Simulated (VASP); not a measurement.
# Ta3Sn5O14 (a cell with a defect) (Stannomicrolite) in VASP: a series of runs

One crystal, Ta3Sn5O14 (a cell with a defect) (Stannomicrolite), is run at these levels: PBE, r2SCAN; tasks: electric field gradients.

All numbers are computed with VASP 6.6.1; they aren't measurements. Logs are shortened: lines on timing, memory, paths and dates and some standing lists are left out, and cuts for length are marked.

### Step 1. The crystal as given

The cell holds a defect, 22 atoms: a = 7.403 Å, b = 7.403 Å, c = 7.403 Å, α = 60.00°, β = 60.00°, γ = 60.00°.

### Step 2. Electric field gradients, PBE

Contents of INCAR:

```
SYSTEM = Ta3Sn5O14
PREC     = Accurate       ! precision mode
ENCUT    = 520            ! plane-wave cutoff, eV
EDIFF    = 1E-8           ! SCF threshold, eV
ISMEAR   = -1             ! smearing method
SIGMA    = 0.01           ! smearing width, eV
LREAL    = Auto         
LASPH    = .True.         ! aspherical terms in the spheres
NELM     = 100            ! most SCF steps
ALGO     = Fast           ! electronic algorithm
ISIF     = 2              ! what is computed and relaxed
LWAVE    = .False.        ! write WAVECAR
LCHARG   = .False.        ! write CHGCAR
GGA      = PE             ! functional
LEFG     = .True.       
NELECT   = 188.0        
NBANDS   = 110            ! bands
```

Contents of KPOINTS:

```
regular mesh
0
Gamma
  3 3 3
  0 0 0
```

Contents of POSCAR:

```
Ta3Sn5O14
1.0
    0.0000000000      5.2350000000      5.2350000000
    5.2350000000      0.0000000000      5.2350000000
    5.2350000000      5.2350000000      0.0000000000
Sn Ta O
5 3 14
Direct
    0.1250000000      0.1250000000      0.1250000000
    0.6250000000      0.6250000000      0.6250000000
    0.1250000000      0.6250000000      0.6250000000
    0.6250000000      0.6250000000      0.1250000000
    0.6250000000      0.1250000000      0.6250000000
    0.6250000000      0.1250000000      0.1250000000
    0.1250000000      0.1250000000      0.6250000000
    0.1250000000      0.6250000000      0.1250000000
    0.5000000000      0.5000000000      0.5000000000
    0.7500000000      0.7500000000      0.7500000000
    0.8000000000      0.2000000000      0.2000000000
    0.4500000000      0.0500000000      0.4500000000
    0.2000000000      0.8000000000      0.8000000000
    0.0500000000      0.4500000000      0.0500000000
    0.2000000000      0.8000000000      0.2000000000
    0.4500000000      0.4500000000      0.0500000000
    0.8000000000      0.2000000000      0.8000000000
    0.0500000000      0.0500000000      0.4500000000
    0.4500000000      0.0500000000      0.0500000000
    0.2000000000      0.2000000000      0.8000000000
    0.0500000000      0.4500000000      0.4500000000
    0.8000000000      0.8000000000      0.2000000000
```

Potentials or basis: VASP PAW PBE potentials, release 64 (Sn_d, Ta_pv, O).

Run with:

```sh
$ cat potpaw_PBE.64/Sn_d/POTCAR potpaw_PBE.64/Ta_pv/POTCAR potpaw_PBE.64/O/POTCAR > POTCAR
$ mpirun -np 1 vasp_std > vasp.out
```

OUTCAR:

```text
SYSTEM = Ta3Sn5O14
   PREC = Accurate
   ENCUT = 520
   EDIFF = 1E-8
   ISMEAR = -1
   LREAL = Auto
   LASPH = .True.
   NELM = 100
   ISIF = 2
   GGA = PE
   NELECT = 188.0

 ion  position               nearest neighbor table
   1  0.125  0.125  0.125-  11 2.01  14 2.01  15 2.01  18 2.01  19 2.01  20 2.01   3 3.70   5 3.70
                             3 3.70   4 3.70   4 3.70   5 3.70
   2  0.625  0.625  0.625-   9 2.27  10 2.27  12 2.60  13 2.60  16 2.60  17 2.60  21 2.60  22 2.60
                             5 3.70   3 3.70   4 3.70   4 3.70   5 3.70   3 3.70
   3  0.125  0.625  0.625-   9 2.27  10 2.27  13 2.60  14 2.60  15 2.60  18 2.60  20 2.60  21 2.60
                             2 3.70   1 3.70   4 3.70   1 3.70   5 3.70   2 3.70   4 3.70   5 3.70
   4  0.625  0.625  0.125-   9 2.27  10 2.27  11 2.60  14 2.60  15 2.60  16 2.60  19 2.60  22 2.60
                             2 3.70   2 3.70   3 3.70   5 3.70   1 3.70   5 3.70   1 3.70   3 3.70
   5  0.625  0.125  0.625-   9 2.27  10 2.27  11 2.60  12 2.60  17 2.60  18 2.60  19 2.60  20 2.60
                             2 3.70   1 3.70   4 3.70   2 3.70   3 3.70   4 3.70   1 3.70   3 3.70
   6  0.625  0.125  0.125-  11 2.01  12 2.01  16 2.01  17 2.01  19 2.01  22 2.01
   7  0.125  0.125  0.625-  12 2.01  13 2.01  17 2.01  18 2.01  20 2.01  21 2.01
   8  0.125  0.625  0.125-  13 2.01  14 2.01  15 2.01  16 2.01  21 2.01  22 2.01
   9  0.500  0.500  0.500-   2 2.27   3 2.27   4 2.27   5 2.27
  10  0.750  0.750  0.750-   2 2.27   3 2.27   4 2.27   5 2.27
  11  0.800  0.200  0.200-   1 2.01   6 2.01   5 2.60   4 2.60
  12  0.450  0.050  0.450-   6 2.01   7 2.01   2 2.60   5 2.60
  13  0.200  0.800  0.800-   7 2.01   8 2.01   2 2.60   3 2.60
  14  0.050  0.450  0.050-   1 2.01   8 2.01   4 2.60   3 2.60
  15  0.200  0.800  0.200-   1 2.01   8 2.01   4 2.60   3 2.60
  16  0.450  0.450  0.050-   6 2.01   8 2.01   2 2.60   4 2.60
  17  0.800  0.200  0.800-   6 2.01   7 2.01   2 2.60   5 2.60
  18  0.050  0.050  0.450-   1 2.01   7 2.01   5 2.60   3 2.60
  19  0.450  0.050  0.050-   1 2.01   6 2.01   5 2.60   4 2.60
  20  0.200  0.200  0.800-   1 2.01   7 2.01   5 2.60   3 2.60
  21  0.050  0.450  0.450-   7 2.01   8 2.01   2 2.60   3 2.60
  22  0.800  0.800  0.200-   6 2.01   8 2.01   2 2.60   4 2.60

  LATTYP: Found a face centered cubic cell.
 ALAT       =    10.4700000000

  Lattice vectors:

 A1 = (   0.0000000000,   5.2350000000,   5.2350000000)
 A2 = (   5.2350000000,   0.0000000000,   5.2350000000)
 A3 = (   5.2350000000,   5.2350000000,   0.0000000000)

Analysis of symmetry for initial positions (statically):
=====================================================================
 Subroutine PRICEL returns:
 Original cell was already a primitive cell.

 Routine SETGRP: Setting up the symmetry group for a
 face centered cubic supercell.

 Subroutine GETGRP returns: Found 12 space group operations
 (whereof  6 operations were pure point group operations)
 out of a pool of 48 trial point group operations.

The static configuration has the point symmetry C_3v.
 The point group associated with its full space group is D_3d.

Analysis of symmetry for dynamics (positions and initial velocities):
=====================================================================
 Subroutine PRICEL returns:
 Original cell was already a primitive cell.

 Routine SETGRP: Setting up the symmetry group for a
 face centered cubic supercell.

 Subroutine GETGRP returns: Found 12 space group operations
 (whereof  6 operations were pure point group operations)
 out of a pool of 48 trial point group operations.

The dynamic configuration has the point symmetry C_3v.
 The point group associated with its full space group is D_3d.

 Subroutine INISYM returns: Found 12 space group operations
 (whereof  6 operations are pure point group operations),
 and found     1 'primitive' translations

----------------------------------------------------------------------------------------

                                     Primitive cell

  volume of cell :     286.9327

  direct lattice vectors                    reciprocal lattice vectors
[... 118 lines left out ...]
   PSTRESS=    0.0 pullay stress
   NELECT =     188.0000    total number of electrons
   NUPDOWN=      -1.0000    fix difference up-down
   EMIN   =  10.00;   EMAX   =-10.00  energy-range for DOS
   EFERMI =   0.00;   METHOD = LEGACY
   ISMEAR =    -1;   SIGMA  =   0.01  broadening in eV -4-tet -1-fermi 0-gaus
   EFERMI_NEDOS =   21; number of points for ismear=-14 and -15
   IALGO  =     68    algorithm
   IMIX   =      4    mixing-type and parameters
     AMIX     =   0.40;   BMIX     =  1.00
     AMIX_MAG =   1.60;   BMIX_MAG =  1.00
  volume/ion in A,a.u.               =      13.04        88.01
  Fermi-wavevector in a.u.,A,eV,Ry     =   1.421895  2.686991 27.508048  2.021784
  Thomas-Fermi vector in A             =   2.542656
   LORBIT       =      0    0 simple, 1 ext, 2 COOP (PROOUT), +10 PAW based schemes
   GGA     = PE    functional components
   LHFCALC =     F    Hartree Fock is set to
   AEXX    =    0.0000 exact exchange contribution
   IVDW    =     0    specifies the selected vdW correction
   LEPSILON=     F    determine dielectric tensor
   LRPA    =     F    only Hartree local field effects (RPA)
 non-spin polarized calculation
 RMM-DIIS sequential band-by-band and
  energy-cutoff  :      520.00
  volume of cell :      286.93
 maximum number of plane-waves:      7740
   NGX = 27   NGY = 27   NGZ = 27

 number of electron     188.0000012 magnetization

 Free energy of the ion-electron system (eV)
  ---------------------------------------------------
  ext. energy  EPLUGINS =         0.00000000
  ---------------------------------------------------
  free energy    TOTEN  =      -160.62449277 eV

  energy without entropy =     -160.62449277  energy(sigma->0) =     -160.62449277

 E-fermi :   7.2122     XC(G=0): -11.1295

 val. band max:        6.8921951873   @ k =   0.3333   0.3333   0.3333
 cond. band min:       7.9665612147   @ k =   0.3333   0.3333   0.3333
 fundamental gap:      1.0743660273
 Fermi energy:         7.2122210884

 k-point     1 :       0.0000    0.0000    0.0000
  band No.  band energies     occupation
      1     -29.8231      2.00000
      2     -29.7617      2.00000
      3     -29.7617      2.00000
      4     -29.6435      2.00000
      5     -29.6435      2.00000
      6     -29.6233      2.00000
[... 643 lines left out ...]
    105       9.8626      0.00000
    106      10.4662      0.00000
 [bands above 106 left out]

------------------------ aborting loop because EDIFF is reached ----------------------------------------

  FORCE on cell =-STRESS in cart. coord.  units (eV):
  Direction    XX          YY          ZZ          XY          YZ          ZX
  --------------------------------------------------------------------------------------
  -------------------------------------------------------------------------------------
  Total       28.3395552     28.3395552     28.3395552     -2.3364882     -2.3364882     -2.3364882
  in kB      158.2426538    158.2426538    158.2426538    -13.0465028    -13.0465028    -13.0465028
  external PRESSURE =     158.2426538 kB  Pullay stress =       0.0000000 kB

 VOLUME and BASIS-vectors are now :
 -----------------------------------------------------------------------------
  energy-cutoff  :      520.00
  volume of cell :      286.93
      direct lattice vectors                 reciprocal lattice vectors
     0.000000000  5.235000000  5.235000000    -0.095510984  0.095510984  0.095510984
     5.235000000  0.000000000  5.235000000     0.095510984 -0.095510984  0.095510984
     5.235000000  5.235000000  0.000000000     0.095510984  0.095510984 -0.095510984

 POSITION                                       TOTAL-FORCE (eV/Angst)
 -----------------------------------------------------------------------------------
      1.30875      1.30875      1.30875        -0.000000     -0.000000      0.000000
      6.54375      6.54375      6.54375        -0.000000     -0.000000      0.000000
      6.54375      3.92625      3.92625        -0.000000     -0.000000      0.000000
      3.92625      3.92625      6.54375        -0.000000     -0.000000      0.000000
      3.92625      6.54375      3.92625        -0.000000     -0.000000      0.000000
      1.30875      3.92625      3.92625        -0.000000     -0.000000      0.000000
[... 14 lines left out ...]
      4.71150      2.61750      2.61750        -0.925261      0.061936      0.061936
      5.23500      5.23500      8.37600        -0.061936     -0.061936      0.925261
 -----------------------------------------------------------------------------------
    total drift:                                0.000000      0.000000     -0.000000

  FREE ENERGIE OF THE ION-ELECTRON SYSTEM (eV)
  ---------------------------------------------------
  free  energy   TOTEN  =      -160.6244927680 eV

  energy  without entropy=     -160.6244927680  energy(sigma->0) =     -160.62449277

 Electric field gradients (V/A^2)
---------------------------------------------------------------------
 ion       V_xx      V_yy      V_zz      V_xy      V_xz      V_yz
---------------------------------------------------------------------
   1       0.000     0.000    -0.000    18.766    18.766    18.766
   2       0.000     0.000     0.000  -115.611  -115.611  -115.611
   3      10.892    -5.446    -5.446   110.299   110.299   -93.298
   4      -5.446    -5.446    10.892   -93.298   110.299   110.299
   5      -5.446    10.892    -5.446   110.299   -93.298   110.299
   6      27.185   -13.592   -13.592   -98.454   -98.454    51.353
[... 14 lines left out ...]
  21      10.483    -5.242    -5.242    -3.208    -3.208    -1.390
  22      -5.242    -5.242    10.483    -1.390    -3.208    -3.208
---------------------------------------------------------------------

 Electric field gradients after diagonalization (V/A^2)
 (convention: |V_zz| > |V_xx| > |V_yy|)
----------------------------------------------------------------------
 ion       V_xx      V_yy      V_zz     asymmetry (V_yy - V_xx)/ V_zz
----------------------------------------------------------------------
   1     -18.766   -18.766    37.533       0.000
   2     115.611   115.611  -231.222       0.000
   3     121.413    87.852  -209.264       0.160
   4     121.413    87.852  -209.264       0.160
   5     121.413    87.852  -209.264       0.160
   6    -106.863   -64.945   171.808       0.244
[... 14 lines left out ...]
  21      -7.760    -3.852    11.612       0.337
  22      -7.760    -3.852    11.612       0.337
----------------------------------------------------------------------

           NMR quadrupolar parameters

 Cq : quadrupolar parameter    Cq=e*Q*V_zz/h
 eta: asymmetry parameters     (V_yy - V_xx)/ V_zz
 Q  : nuclear electric quadrupole moment in mb (millibarn)
----------------------------------------------------------------------
 ion       Cq(MHz)       eta       Q (mb)
----------------------------------------------------------------------
   1       0.091       0.000       1.000
   2      -0.559       0.000       1.000
   3      -0.506       0.160       1.000
   4      -0.506       0.160       1.000
   5      -0.506       0.160       1.000
   6       0.415       0.244       1.000
[... 14 lines left out ...]
  21       0.028       0.337       1.000
  22       0.028       0.337       1.000
----------------------------------------------------------------------
```

It took 6.7 min on 1 thread of Intel Xeon 6975P-C (Granite Rapids), shared host; peak memory 0.48 GiB.

What came out:

| Property | Result |
| --- | --- |
| Free energy | -160.6245 eV |
| Largest force | 1.797 eV/Å |
| Band gap on the k mesh | 1.07 eV, direct |

Forces in eV/Å, atoms in the order of the input:
```
Sn   0.000  0.000  0.000
Sn   0.000  0.000  0.000
Sn   0.000  0.000  0.000
Sn   0.000  0.000  0.000
Sn   0.000  0.000  0.000
Ta   0.000  0.000  0.000
Ta   0.000  0.000  0.000
Ta   0.000  0.000  0.000
O    0.108  0.108  0.108
O   -0.108 -0.108 -0.108
O   -0.582 -1.202 -1.202
O    0.062 -0.925  0.062
O    0.925 -0.062 -0.062
O    1.202  0.582  1.202
O   -1.202 -0.582 -1.202
O    0.062  0.062 -0.925
O   -0.062  0.925 -0.062
O    1.202  1.202  0.582
O    0.582  1.202  1.202
O   -1.202 -1.202 -0.582
O   -0.925  0.062  0.062
O   -0.062 -0.062  0.925
```

Levels at points of the mesh, in eV from the valence-band top:
```tsv
k point	band 92	band 93	band 94	band 95	band 96	band 97
(0.00, 0.00, 0.00)	-0.55	-0.38	-0.38	1.10	1.10	1.36
```

Electric field gradients, principal values (V/Å²):
| atom | Vxx | Vyy | Vzz |
| --- | --- | --- | --- |
| 1 Sn | -18.766 | -18.766 | 37.533 |
| 2 Sn | 115.611 | 115.611 | -231.222 |
| 3 Sn | 87.852 | 121.413 | -209.264 |
| 4 Sn | 87.852 | 121.413 | -209.264 |
| 5 Sn | 87.852 | 121.413 | -209.264 |
| 6 Ta | -64.945 | -106.863 | 171.808 |
| 7 Ta | -64.945 | -106.863 | 171.808 |
| 8 Ta | -64.945 | -106.863 | 171.808 |
| 9 O | -2.325 | -2.325 | 4.650 |
| 10 O | -2.325 | -2.325 | 4.650 |
| 11 O | -14.559 | -25.896 | 40.454 |
| 12 O | -3.852 | -7.760 | 11.612 |
| 13 O | -3.852 | -7.760 | 11.612 |
| 14 O | -14.559 | -25.896 | 40.454 |
| 15 O | -14.559 | -25.896 | 40.454 |
| 16 O | -3.852 | -7.760 | 11.612 |
| 17 O | -3.852 | -7.760 | 11.612 |
| 18 O | -14.559 | -25.896 | 40.454 |
| 19 O | -14.559 | -25.896 | 40.454 |
| 20 O | -14.559 | -25.896 | 40.454 |
| 21 O | -3.852 | -7.760 | 11.612 |
| 22 O | -3.852 | -7.760 | 11.612 |

Caveat: the cell carries a net charge on a neutralising background, which shifts energy and pressure; the cell is charged against a uniform background, so pressure and absolute levels hang on convention; spin-orbit coupling is left out, which moves the levels of the heavy elements. PBE gaps usually lie below the measured ones, often by a third to a half.

(Part 1 of 2 ends here.)
